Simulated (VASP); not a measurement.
# Hf2CN in VASP: work function with PBE

Aim: the work function of Hf2CN with PBE.

Program: VASP 6.6.1. These are calculated values, not measurements. Logs are shortened: lines on timing, memory, paths and dates and some standing lists are left out, and cuts for length are marked.

## (1) The cell of the first run

The cell holds a slab with vacuum, 12 atoms: a = 3.235 Å, b = 3.235 Å, c = 29.506 Å, α = 90.00°, β = 90.00°, γ = 120.00°.

## (2) Work function, PBE (the (0 0 1) slab of Hf2CN, cut from the database cell, not relaxed)

Input file INCAR:

```
PREC = Accurate
ENCUT = 520
EDIFF = 1E-7
ISMEAR = 0
SIGMA = 0.05
LREAL = False
LASPH = True
NELM = 100
ALGO = Fast
ISIF = 2
LWAVE = False
LCHARG = True
LDIPOL = True
IDIPOL = 3
DIPOL = 0.5 0.5 0.500
GGA = PE
LELF = True
LVHAR = True
LVACPOTAV = True
```

Input file KPOINTS:

```
regular mesh
0
Gamma
  9 9 1
```

Input file POSCAR:

```
Hf2CN
1.0
    3.2353550503      0.0000000000      0.0000000000
   -1.6176775252      2.8018996639      0.0000000000
    0.0000000000      0.0000000000     29.5059208222
N Hf C
3 6 3
Direct
    0.3333333333      0.6666666667      0.2541862715
    0.0000000000      0.0000000000      0.4332246059
    0.6666666667      0.3333333333      0.6122629404
    0.0000000000      0.0000000000      0.2996738178
    0.3333333333      0.6666666667      0.3877370596
    0.6666666667      0.3333333333      0.4787121523
    0.0000000000      0.0000000000      0.5667753941
    0.3333333333      0.6666666667      0.6577504867
    0.6666666667      0.3333333333      0.7458137285
    0.6666666667      0.3333333333      0.3437054387
    0.3333333333      0.6666666667      0.5227437732
    0.0000000000      0.0000000000      0.7017821076
```

Potentials or basis: VASP PAW PBE potentials, release 64 (N, Hf_pv, C).

Launch:

```
> cat potpaw_PBE.64/N/POTCAR potpaw_PBE.64/Hf_pv/POTCAR potpaw_PBE.64/C/POTCAR > POTCAR
> mpirun -np 1 vasp_std > vasp.out
```

OUTCAR:

```text
PREC = Accurate
   ENCUT = 520
   EDIFF = 1E-7
   ISMEAR = 0
   LREAL = False
   LASPH = True
   NELM = 100
   ISIF = 2
   GGA = PE

 ion  position               nearest neighbor table
   1  0.333  0.667  0.254-   4 2.30   4 2.30   4 2.30
   2  0.000  0.000  0.433-   5 2.30   5 2.30   5 2.30   6 2.30   6 2.30   6 2.30
   3  0.667  0.333  0.612-   8 2.30   7 2.30   8 2.30   7 2.30   7 2.30   8 2.30
   4  0.000  0.000  0.300-  10 2.28  10 2.28  10 2.28   1 2.30   1 2.30   1 2.30   5 3.20   5 3.20
                             5 3.20
   5  0.333  0.667  0.388-  10 2.28  10 2.28  10 2.28   2 2.30   2 2.30   2 2.30   4 3.20   4 3.20
                             4 3.20   6 3.27   6 3.27   6 3.27
   6  0.667  0.333  0.479-  11 2.28  11 2.28  11 2.28   2 2.30   2 2.30   2 2.30   7 3.20   7 3.20
                             7 3.20   5 3.27   5 3.27   5 3.27
   7  0.000  0.000  0.567-  11 2.28  11 2.28  11 2.28   3 2.30   3 2.30   3 2.30   6 3.20   6 3.20
                             6 3.20   8 3.27   8 3.27   8 3.27
   8  0.333  0.667  0.658-  12 2.28  12 2.28  12 2.28   3 2.30   3 2.30   3 2.30   9 3.20   9 3.20
                             9 3.20   7 3.27   7 3.27   7 3.27
   9  0.667  0.333  0.746-  12 2.28  12 2.28  12 2.28   8 3.20   8 3.20   8 3.20
  10  0.667  0.333  0.344-   5 2.28   4 2.28   5 2.28   4 2.28   4 2.28   5 2.28
  11  0.333  0.667  0.523-   6 2.28   7 2.28   6 2.28   7 2.28   7 2.28   6 2.28
  12  0.000  0.000  0.702-   8 2.28   9 2.28   9 2.28   8 2.28   9 2.28   8 2.28

  LATTYP: Found a hexagonal cell.
 ALAT       =     3.2353550503
 C/A-ratio  =     9.1198401299

  Lattice vectors:

 A1 = (   3.2353550503,   0.0000000000,   0.0000000000)
 A2 = (  -1.6176775252,   2.8018996639,   0.0000000000)
 A3 = (   0.0000000000,   0.0000000000,  29.5059208222)

Analysis of symmetry for initial positions (statically):
=====================================================================
 Subroutine PRICEL returns:
 Original cell was already a primitive cell.

 Routine SETGRP: Setting up the symmetry group for a
 hexagonal supercell.

 Subroutine GETGRP returns: Found  6 space group operations
 (whereof  6 operations were pure point group operations)
 out of a pool of 24 trial point group operations.

The static configuration has the point symmetry C_3v.

Analysis of symmetry for dynamics (positions and initial velocities):
=====================================================================
 Subroutine PRICEL returns:
 Original cell was already a primitive cell.

 Routine SETGRP: Setting up the symmetry group for a
 hexagonal supercell.

 Subroutine GETGRP returns: Found  6 space group operations
 (whereof  6 operations were pure point group operations)
 out of a pool of 24 trial point group operations.

The dynamic configuration has the point symmetry C_3v.

 Subroutine INISYM returns: Found  6 space group operations
 (whereof  6 operations are pure point group operations),
 and found     1 'primitive' translations

----------------------------------------------------------------------------------------

                                     Primitive cell

  volume of cell :     267.4753

  direct lattice vectors                    reciprocal lattice vectors
     3.235355050  0.000000000  0.000000000     0.309085088  0.178450359  0.000000000
    -1.617677525  2.801899664  0.000000000     0.000000000  0.356900717  0.000000000
     0.000000000  0.000000000 29.505920822     0.000000000  0.000000000  0.033891503

  length of vectors
     3.235355050  3.235355050 29.505920822     0.356900717  0.356900717  0.033891503

  position of ions in fractional coordinates (direct lattice)
     0.333333333  0.666666667  0.254186271
     0.000000000  0.000000000  0.433224606
     0.666666667  0.333333333  0.612262940
     0.000000000  0.000000000  0.299673818
     0.333333333  0.666666667  0.387737060
     0.666666667  0.333333333  0.478712152
     0.000000000  0.000000000  0.566775394
     0.333333333  0.666666667  0.657750487
     0.666666667  0.333333333  0.745813729
     0.666666667  0.333333333  0.343705439
     0.333333333  0.666666667  0.522743773
     0.000000000  0.000000000  0.701782108

  ion indices of the primitive-cell ions
   primitive index   ion index
                 1           1
                 2           2
                 3           3
                 4           4
                 5           5
                 6           6
                 7           7
                 8           8
                 9           9
                10          10
                11          11
                12          12

[... 32 lines left out ...]
  0.444444  0.000000  0.000000      6.000000
  0.111111  0.111111  0.000000      6.000000
  0.222222  0.111111  0.000000     12.000000
  0.333333  0.111111  0.000000     12.000000
  0.444444  0.111111  0.000000      6.000000
  0.222222  0.222222  0.000000      6.000000
  0.333333  0.222222  0.000000     12.000000
  0.333333  0.333333  0.000000      2.000000
   k-points           NKPTS =     12   k-points in BZ     NKDIM =     12   number of bands    NBANDS=     52
   number of dos      NEDOS =    301   number of ions     NIONS =     12
   total plane-waves  NPLWV = 129024
   dimension x,y,z NGX =    24 NGY =   24 NGZ =  224
   dimension x,y,z NGXF=    48 NGYF=   48 NGZF=  448
   ions per type =               3   6   3
   NGX,Y,Z   is equivalent  to a cutoff of  12.33, 12.33, 12.62 a.u.
   NGXF,Y,Z  is equivalent  to a cutoff of  24.66, 24.66, 25.24 a.u.
 SYSTEM =  unknown system
   PREC   = accura    normal or accurate (medium, high low for compatibility)
   ISTART =      0    job   : 0-new  1-cont  2-samecut
   ICHARG =      2    charge: 1-file 2-atom 10-const
   ISPIN  =      1    spin polarized calculation?
   LNONCOLLINEAR =      F non collinear calculations
   LSORBIT =      F    spin-orbit coupling
   LASPH  =      T    aspherical Exc in radial PAW
   ENCUT  =  520.0 eV  38.22 Ry    6.18 a.u.   6.02  6.02 54.86*2*pi/ulx,y,z
   NELM   =    100;   NELMIN=  2; NELMDL= -5     # of ELM steps
   EDIFF  = 0.1E-06   stopping-criterion for ELM
   LREAL  =      F    real-space projection
   EDIFFG = 0.1E-05   stopping-criterion for IOM
   NSW    =      0    number of steps for IOM
   IBRION =     -1    ionic relax: 0-MD 1-quasi-New 2-CG
   NFREE  =      0    steps in history (QN), initial steepest desc. (CG)
   ISIF   =      2    stress and relaxation
   ISYM   =      2    0-nonsym 1-usesym 2-fastsym
   POTIM  = 0.5000    time-step for ionic-motion
   TEBEG  =    0.0;   TEEND  =   0.0 temperature during run
   PSTRESS=    0.0 pullay stress
   NELECT =      87.0000    total number of electrons
   NUPDOWN=      -1.0000    fix difference up-down
   EMIN   =  10.00;   EMAX   =-10.00  energy-range for DOS
   EFERMI =   0.00;   METHOD = LEGACY
   ISMEAR =     0;   SIGMA  =   0.05  broadening in eV -4-tet -1-fermi 0-gaus
   EFERMI_NEDOS =   21; number of points for ismear=-14 and -15
   IALGO  =     68    algorithm
   IMIX   =      4    mixing-type and parameters
     AMIX     =   0.40;   BMIX     =  1.00
     AMIX_MAG =   1.60;   BMIX_MAG =  1.00
  volume/ion in A,a.u.               =      22.29       150.42
  Fermi-wavevector in a.u.,A,eV,Ry     =   1.125866  2.127578 17.246393  1.267574
  Thomas-Fermi vector in A             =   2.262545
   LORBIT       =      0    0 simple, 1 ext, 2 COOP (PROOUT), +10 PAW based schemes
   GGA     = PE    functional components
   LHFCALC =     F    Hartree Fock is set to
   AEXX    =    0.0000 exact exchange contribution
   IVDW    =     0    specifies the selected vdW correction
   LEPSILON=     F    determine dielectric tensor
   LRPA    =     F    only Hartree local field effects (RPA)
 non-spin polarized calculation
 RMM-DIIS sequential band-by-band and
 Gauss-broadening in eV      SIGMA  =   0.05
  energy-cutoff  :      520.00
  volume of cell :      267.48
 maximum number of plane-waves:      7302
   NGX = 13   NGY = 13   NGZ =109

 dipolmoment           0.000000      0.000000      0.008685 electrons x Angstroem

 number of electron      87.0000009 magnetization

 dipolmoment           0.000000      0.000000     -0.182425 electrons x Angstroem

 Free energy of the ion-electron system (eV)
  ---------------------------------------------------
  ext. energy  EPLUGINS =         0.00000000
  ---------------------------------------------------
  free energy    TOTEN  =      -123.62185365 eV

  energy without entropy =     -123.60648527  energy(sigma->0) =     -123.61416946

 E-fermi :   0.8834     XC(G=0):  -7.4636

 val. band max:        0.8746705908   @ k =   0.3333   0.1111   0.0000
 cond. band min:       0.8975389983   @ k =   0.2222   0.2222   0.0000
 fundamental gap:      0.0228684076
 Fermi energy:         0.8834220168

 k-point     1 :       0.0000    0.0000    0.0000
  band No.  band energies     occupation
      1     -30.3757      2.00000
      2     -30.1688      2.00000
      3     -30.0081      2.00000
      4     -29.7577      2.00000
      5     -29.7277      2.00000
      6     -29.7277      2.00000
[... 649 lines left out ...]
     51       6.5881      0.00000
     52       6.6706      0.00000

------------------------ aborting loop because EDIFF is reached ----------------------------------------

  FORCE on cell =-STRESS in cart. coord.  units (eV):
  Direction    XX          YY          ZZ          XY          YZ          ZX
  --------------------------------------------------------------------------------------
  -------------------------------------------------------------------------------------
  Total        1.1364287      1.1364287     -1.6390841     -0.0000000      0.0000000      0.0000000
  in kB        6.8072090      6.8072090     -9.8181153     -0.0000000      0.0000000      0.0000000
  external PRESSURE =       1.2654342 kB  Pullay stress =       0.0000000 kB

 VOLUME and BASIS-vectors are now :
 -----------------------------------------------------------------------------
  energy-cutoff  :      520.00
  volume of cell :      267.48
      direct lattice vectors                 reciprocal lattice vectors
     3.235355050  0.000000000  0.000000000     0.309085088  0.178450359  0.000000000
    -1.617677525  2.801899664  0.000000000     0.000000000  0.356900717  0.000000000
     0.000000000  0.000000000 29.505920822     0.000000000  0.000000000  0.033891503

 POSITION                                       TOTAL-FORCE (eV/Angst)
 -----------------------------------------------------------------------------------
     -0.00000      1.86793      7.50000        -0.000000     -0.000000      4.012297
      0.00000      0.00000     12.78269         0.000000      0.000000      0.167363
      1.61768      0.93397     18.06538         0.000000     -0.000000     -0.342737
      0.00000      0.00000      8.84215         0.000000     -0.000000     -5.623651
     -0.00000      1.86793     11.44054        -0.000000     -0.000000      0.030702
      1.61768      0.93397     14.12484        -0.000000      0.000000     -0.220821
      0.00000      0.00000     16.72323         0.000000     -0.000000      0.249675
     -0.00000      1.86793     19.40753         0.000000     -0.000000      0.385414
      1.61768      0.93397     22.00592         0.000000     -0.000000     -0.550809
      1.61768      0.93397     10.14135        -0.000000     -0.000000      1.274964
     -0.00000      1.86793     15.42404         0.000000      0.000000      0.070985
      0.00000      0.00000     20.70673         0.000000     -0.000000      0.546619
 -----------------------------------------------------------------------------------
    total drift:                                0.000000      0.000000     -0.000020

  FREE ENERGIE OF THE ION-ELECTRON SYSTEM (eV)
  ---------------------------------------------------
  free  energy   TOTEN  =      -123.6218536454 eV

  energy  without entropy=     -123.6064852694  energy(sigma->0) =     -123.61416946

 vacuum level on the upper side and lower side of the slab         5.311         8.954
```

It took 17 min on 1 thread of Intel Xeon Platinum 8488C (Sapphire Rapids), shared host; peak memory 0.45 GiB.

Results:

```
Free energy                     : -123.6219 eV
Largest force                   : 5.624 eV/Å
Band gap on the k mesh          : none (metal or under the smearing width)
Work function of the upper face : 4.43 eV
Work function of the lower face : 8.07 eV
```

Forces on the atoms (eV/Å):
```
N    0.000  0.000  4.012
N    0.000  0.000  0.167
N    0.000  0.000 -0.343
Hf   0.000  0.000 -5.624
Hf   0.000  0.000  0.031
Hf   0.000  0.000 -0.221
Hf   0.000  0.000  0.250
Hf   0.000  0.000  0.385
Hf   0.000  0.000 -0.551
C    0.000  0.000  1.275
C    0.000  0.000  0.071
C    0.000  0.000  0.547
```

Spin-orbit coupling is left out, which matters for the levels of Hf.
